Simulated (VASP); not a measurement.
# SrCo2As2: structure and properties in VASP, part 8 of 8

Aim: relax SrCo2As2 with AM05, compute its properties on that cell and hold them against experiment. The start is a computed cell from the Materials Project.

VASP 6.6.1; AM05, spin-polarised from a ferromagnetic start; plane waves and PAW (Sr_sv, Co, As).

Still holding for the runs below: The magnetic state follows from one typed start and may not be the lowest.

So far, moment of the cell, from the last line of the log (μB): step 2 (full relaxation (AM05)) 0.950; step 4 (density, ELF and potential (AM05)) 0.950; step 5 (bands along the symmetry lines (AM05)) 0.946; step 6 (density of states (AM05)) 0.824; step 7 (vibrations at Γ (AM05)) 0.875. The relaxed cell has a = 3.891, c = 11.515 Å (conventional setting).

## 8. Field gradients at the nuclei (AM05)

Field gradients probe how far the charge around each nucleus departs from cubic symmetry; LASPH keeps the non-spherical terms inside the spheres.

File INCAR:

```
SYSTEM = SrCo2As2
PREC = Accurate
ENCUT = 400
EDIFF = 1E-07
NELM = 100
ISMEAR = 1
SIGMA = 0.2
LREAL = .FALSE.
ALGO = Normal
GGA = AM
NBANDS = 27
ISPIN = 2
MAGMOM = 0.011 0.452 0.452 0 0
LMAXMIX = 4
LORBIT = 11
LWAVE = .FALSE.
LCHARG = .FALSE.
KPAR = 4
LEFG = .TRUE.
LASPH = .TRUE.
```

File POSCAR:

```
SrCo2As2
1.0
   -1.9452979352      1.9452979352      5.7573580033
    1.9452979352     -1.9452979352      5.7573580033
    1.9452979352      1.9452979352     -5.7573580033
Sr Co As
1 2 2
Direct
    0.0000000000      0.0000000000      0.0000000000
    0.7500000000      0.2500000000      0.5000000000
    0.2500000000      0.7500000000      0.5000000000
    0.3557672873      0.3557672873      0.0000000000
    0.6442327127      0.6442327127      0.0000000000
```

File KPOINTS:

```
Automatic mesh
0
Gamma
7 7 7
0 0 0
```

Potentials, in the order of the species: Sr_sv, Co and As (PBE family, release 64).

Started as:

```
mpirun -np 4 vasp_std
```

The log of the run:

```text
[... set-up lines as in an earlier step ...]
 entering main loop
       N       E                     dE             d eps       ncg     rms          rms(c)
DAV:   1     0.245676418509E+03    0.24568E+03   -0.14091E+04  4320   0.118E+03
DAV:   2    -0.130814649050E+02   -0.25876E+03   -0.24883E+03  4350   0.302E+02
DAV:   3    -0.317837102574E+02   -0.18702E+02   -0.18190E+02  5391   0.914E+01
DAV:   4    -0.325456408713E+02   -0.76193E+00   -0.75727E+00  7188   0.166E+01
DAV:   5    -0.325636998519E+02   -0.18059E-01   -0.18041E-01  5944   0.205E+00    0.292E+01
DAV:   6    -0.432968225332E+02   -0.10733E+02   -0.91816E+01  5387   0.117E+02    0.315E+01
DAV:   7    -0.292396757680E+02    0.14057E+02   -0.40194E+01  5364   0.967E+01    0.872E+00
DAV:   8    -0.296772409376E+02   -0.43757E+00   -0.47753E+00  5019   0.953E+00    0.686E+00
DAV:   9    -0.294814093783E+02    0.19583E+00   -0.61129E-01  6236   0.908E+00    0.202E+00
DAV:  10    -0.294890010584E+02   -0.75917E-02   -0.60816E-02  5605   0.139E+00    0.111E+00
DAV:  11    -0.295003100833E+02   -0.11309E-01   -0.19541E-02  6747   0.120E+00    0.819E-01
DAV:  12    -0.295041910218E+02   -0.38809E-02   -0.45520E-03  6251   0.575E-01    0.609E-01
DAV:  13    -0.295079868292E+02   -0.37958E-02   -0.90501E-03  6047   0.986E-01    0.229E-01
DAV:  14    -0.295080917306E+02   -0.10490E-03   -0.96610E-04  5511   0.231E-01    0.156E-01
DAV:  15    -0.295081390166E+02   -0.47286E-04   -0.79632E-05  6608   0.739E-02    0.650E-02
DAV:  16    -0.295081201276E+02    0.18889E-04   -0.82462E-05  6314   0.875E-02    0.448E-02
DAV:  17    -0.295081339422E+02   -0.13815E-04   -0.40620E-05  5747   0.691E-02    0.127E-02
DAV:  18    -0.295081330310E+02    0.91128E-06   -0.47407E-06  6005   0.151E-02    0.747E-03
DAV:  19    -0.295081334108E+02   -0.37990E-06   -0.12580E-06  5323   0.115E-02    0.251E-03
DAV:  20    -0.295081333306E+02    0.80206E-07   -0.19136E-07  3749   0.365E-03
ion   1
     0.0000000     0.0000000    -0.0000000     0.3819407    -0.0000000     0.0000000
     0.0000516     0.0000000    -0.0000000     0.3819407    -0.0000000     0.0000000
     0.0000711     0.0000000    -0.0000000     0.3819407    -0.0000000     0.0000000
     0.0000979     0.0000000    -0.0000000     0.3819407    -0.0000000     0.0000000
     0.0001348     0.0000000    -0.0000000     0.3819407    -0.0000000     0.0000000

     0.0000000     0.0000000    -0.0000000    19.9319993    -0.0000000     0.0000000
     0.0000516     0.0000000    -0.0000000    19.9308063    -0.0000000     0.0000000
     0.0000711     0.0000000    -0.0000000    19.9301528    -0.0000000     0.0000000
     0.0000979     0.0000000    -0.0000000    19.9291024    -0.0000000     0.0000000
     0.0001348     0.0000000    -0.0000000    19.9274221    -0.0000000     0.0000000

ion   2
     0.0000000     0.0000000    -0.0000000     4.9936789    -0.0000000    -0.0000000
     0.0000452     0.0000000    -0.0000000     4.9936789    -0.0000000    -0.0000000
     0.0000623     0.0000000    -0.0000000     4.9936789    -0.0000000    -0.0000000
     0.0000858     0.0000000    -0.0000000     4.9936788    -0.0000000    -0.0000000
     0.0001181     0.0000000    -0.0000000     4.9936786    -0.0000000    -0.0000000

     0.0000000     0.0000000    -0.0000000     5.0282247    -0.0000000    -0.0000000
     0.0000452     0.0000000    -0.0000000     5.0288853    -0.0000000    -0.0000000
     0.0000623     0.0000000    -0.0000000     5.0292798    -0.0000000    -0.0000000
     0.0000858     0.0000000    -0.0000000     5.0299336    -0.0000000    -0.0000000
     0.0001181     0.0000000    -0.0000000     5.0310112    -0.0000000    -0.0000000

ion   3
     0.0000000     0.0000000     0.0000000     4.9936789    -0.0000000     0.0000000
     0.0000452     0.0000000     0.0000000     4.9936789    -0.0000000     0.0000000
     0.0000623     0.0000000     0.0000000     4.9936789    -0.0000000     0.0000000
     0.0000858     0.0000000     0.0000000     4.9936788    -0.0000000     0.0000000
     0.0001181     0.0000000     0.0000000     4.9936786    -0.0000000     0.0000000

     0.0000000     0.0000000     0.0000000     5.0282247    -0.0000000     0.0000000
     0.0000452     0.0000000     0.0000000     5.0288853    -0.0000000     0.0000000
     0.0000623     0.0000000     0.0000000     5.0292798    -0.0000000     0.0000000
     0.0000858     0.0000000     0.0000000     5.0299336    -0.0000000     0.0000000
     0.0001181     0.0000000     0.0000000     5.0310112    -0.0000000     0.0000000

ion   4
     0.0000000    -0.0000000     0.0000000    -0.6350503    -0.0000000     0.0000000
     0.0000490    -0.0000000     0.0000000    -0.6350503    -0.0000000     0.0000000
     0.0000675    -0.0000000     0.0000000    -0.6350503    -0.0000000     0.0000000
     0.0000929    -0.0000000     0.0000000    -0.6350503    -0.0000000     0.0000000
     0.0001280    -0.0000000     0.0000000    -0.6350503    -0.0000000     0.0000000

     0.0000000    -0.0000000     0.0000000   -22.5614149    -0.0000000     0.0000000
     0.0000490    -0.0000000     0.0000000   -22.5605462    -0.0000000     0.0000000
     0.0000675    -0.0000000     0.0000000   -22.5600510    -0.0000000     0.0000000
     0.0000929    -0.0000000     0.0000000   -22.5592437    -0.0000000     0.0000000
     0.0001280    -0.0000000     0.0000000   -22.5579335    -0.0000000     0.0000000

ion   5
     0.0000000    -0.0000000     0.0000000    -0.6350503    -0.0000000     0.0000000
     0.0000490    -0.0000000     0.0000000    -0.6350503    -0.0000000     0.0000000
     0.0000675    -0.0000000     0.0000000    -0.6350503    -0.0000000     0.0000000
     0.0000929    -0.0000000     0.0000000    -0.6350503    -0.0000000     0.0000000
     0.0001280    -0.0000000     0.0000000    -0.6350503    -0.0000000     0.0000000

     0.0000000    -0.0000000     0.0000000   -22.5614149    -0.0000000     0.0000000
     0.0000490    -0.0000000     0.0000000   -22.5605462    -0.0000000     0.0000000
     0.0000675    -0.0000000     0.0000000   -22.5600510    -0.0000000     0.0000000
     0.0000929    -0.0000000     0.0000000   -22.5592437    -0.0000000     0.0000000
     0.0001280    -0.0000000     0.0000000   -22.5579335    -0.0000000     0.0000000

   1 F= -.29508133E+02 E0= -.29509441E+02  d E =0.392321E-02  mag=     0.9494
```

The job ended after 63 s (4 MPI ranks of Intel Xeon 6975P-C (Granite Rapids), shared host; peak memory 1.5 GiB; 4.1 min of CPU time).

From OUTCAR (step 8):

```text
   NELECT =      38.0000    total number of electrons

 E-fermi :   6.6181

 spin component 1
 k-point     1 :       0.0000    0.0000    0.0000
  band No.  band energies     occupation
    ...
     15       5.1607      1.00000
     16       5.5814      1.00000
     17       5.7925      1.00000
     18       5.7925      1.00000
     19       6.0235      1.00011
     20       7.2433     -0.00005
     21       8.6663     -0.00000
     22       8.6663     -0.00000
     23       9.5201     -0.00000
     24      10.0160     -0.00000
    ...

 k-point     2 :       0.1429   -0.0000    0.0000
  band No.  band energies     occupation
    ...
     15       5.1976      1.00000
     16       5.4762      1.00000
     17       5.5373      1.00000
     18       5.5997      1.00000
     19       6.3474      1.03333
     20       6.9032     -0.03080
     21       8.3671     -0.00000
     22       8.5984     -0.00000
     23       9.5660     -0.00000
     24      10.5204     -0.00000
    ...

  Total        0.0462808      0.0462808      0.0422155      0.0000000      0.0000000      0.0000000
  in kB        0.8508563      0.8508563      0.7761160      0.0000000      0.0000000      0.0000000
  external PRESSURE =       0.8259428 kB  Pullay stress =       0.0000000 kB

 POSITION                                       TOTAL-FORCE (eV/Angst)
 -----------------------------------------------------------------------------------
      0.00000      0.00000      0.00000        -0.000000     -0.000000      0.000000
      0.00000      1.94530      2.87868        -0.000000     -0.000000      0.000000
      1.94530      0.00000      2.87868        -0.000000     -0.000000      0.000000
      0.00000      0.00000      4.09656         0.000000      0.000000     -0.007468
      0.00000      0.00000      7.41816        -0.000000     -0.000000      0.007468
 -----------------------------------------------------------------------------------
    total drift:                               -0.000000     -0.000000      0.000000

  FREE ENERGIE OF THE ION-ELECTRON SYSTEM (eV)
  ---------------------------------------------------
  free  energy   TOTEN  =       -29.5081333306 eV

  energy  without entropy=      -29.5120565375  energy(sigma->0) =      -29.50944107

 Electric field gradients after diagonalization (V/A^2)
 (convention: |V_zz| > |V_xx| > |V_yy|)
----------------------------------------------------------------------
 ion       V_xx      V_yy      V_zz     asymmetry (V_yy - V_xx)/ V_zz
----------------------------------------------------------------------
   1      12.596    12.596   -25.193       0.000
   2       3.405     3.398    -6.803       0.001
   3       3.405     3.398    -6.803       0.001
   4     -14.081   -14.080    28.161       0.000
   5     -14.081   -14.080    28.161       0.000
----------------------------------------------------------------------

 magnetization (x)
# of ion       s       p       d       tot
------------------------------------------
    1        0.001   0.002   0.008   0.011
    2        0.007   0.001   0.445   0.453
    3        0.007   0.001   0.445   0.453
    4        0.001   0.001  -0.001   0.001
    5        0.001   0.001  -0.001   0.001
--------------------------------------------------
tot          0.017   0.005   0.896   0.918

[... 9 parts as in an earlier step ...]

[... 13 further parts left out ...]
```

This step gave:

```yaml
scf_cycles: 20
irreducible_k_points: 40
free_energy_toten: -29.51 eV
fermi_energy: 6.618 eV
pressure: 0.08259 GPa
moment_of_the_cell_from_the_last_line_of_the_log: 0.9494 μB
```

Spin moment in the PAW sphere by atom:

```csv
atom,spin moment in the PAW sphere (μB)
Sr1,0.011
Co2,0.453
Co3,0.453
As4,0.001
As5,0.001
```

Electric field gradients, by row:

```csv
atom,Vxx (V/Å²),Vyy (V/Å²),Vzz (V/Å²),asymmetry
Sr1,12.6,12.6,-25.19,0
Co2,3.405,3.398,-6.803,0.001
Co3,3.405,3.398,-6.803,0.001
As4,-14.08,-14.08,28.16,0
As5,-14.08,-14.08,28.16,0
```

The largest gradient, 28.16 V/Å², sits on As4 and like sites; times the quadrupole moment of a nucleus that has one, it gives the coupling that NMR and NQR see.

## 9. What came out

```
relaxed volume                            : 17.43 Å³/atom
relaxed conventional cell a, b, c         : 3.891, 3.891, 11.515 Å
space group after relaxing, within 0.02 Å : I4/mmm (No. 139)
moment of the cell (10×10×10 mesh)        : 0.824 μB
largest site moment (10×10×10 mesh)       : 0.405 μB on Co2
band gap                                  : none, a metal
DOS at the Fermi level                    : 3.32 states/eV/cell
highest zone-centre mode                  : 288 cm⁻¹
largest field gradient Vzz                : 28.16 V/Å² on As4
```

What this shows: With AM05, SrCo2As2 relaxes to 17.43 Å³/atom in space group I4/mmm, comes out as a metal and keeps moments of up to 0.405 μB (10×10×10 mesh). Bands along the symmetry lines (AM05), spin up: Of the bands kept, 4 cross the Fermi level on this path. Bands along the symmetry lines (AM05), spin down: Of the bands kept, 3 cross the Fermi level on this path. Vibrations at Γ (AM05): The highest mode in this list at Γ, 287.9 cm⁻¹, has its largest share on Co (65 % of the kinetic energy). Spin-orbit coupling is left out; it would split some degenerate bands. Only the typed magnetic starts were tried, so the magnetic ground state may differ and with it the other results. Modes at Γ alone can't show that the crystal is stable at other wave vectors. No search among competing phases was made, and a listed structure need not be the one stable at ambient conditions. All values are for a static lattice at zero temperature.

Calculation against experiment:

```
              quantity  measured             AM05
lattice constant a (Å)    3.9466   3.891 (-1.4 %)
lattice constant c (Å)    11.773  11.515 (-2.2 %)
```

Measured values from arxiv:2201.10325 (2022).

Verdict: The lattice constant a is off by -1.4 %. The lattice constant c is off by -2.2 %. The magnetic state of these runs (an ordered one) need not be that of the sample, so the match is not graded. Zero-point motion and thermal expansion are not in the computed lattice constants.

[Lines on the potential files, build, host, timing and source positions are cut from VASP's logs without a mark.]

[Logs are printed without paths, hosts, clocks, repeated set-up lines and the standing remarks that a program may print on its own settings, such as how far it seeks lower states.]

[Hosts, paths, dates, database ids (printed as entryN), source tags and the programs' standing remarks are cut or masked in the printed files.]

[A measured line is paired with the nearest computed mode of its activity, which favours agreement.]

[In band tables of VASP the shares of atoms and orbitals are scaled to a sum of 1 inside the atoms' spheres.]
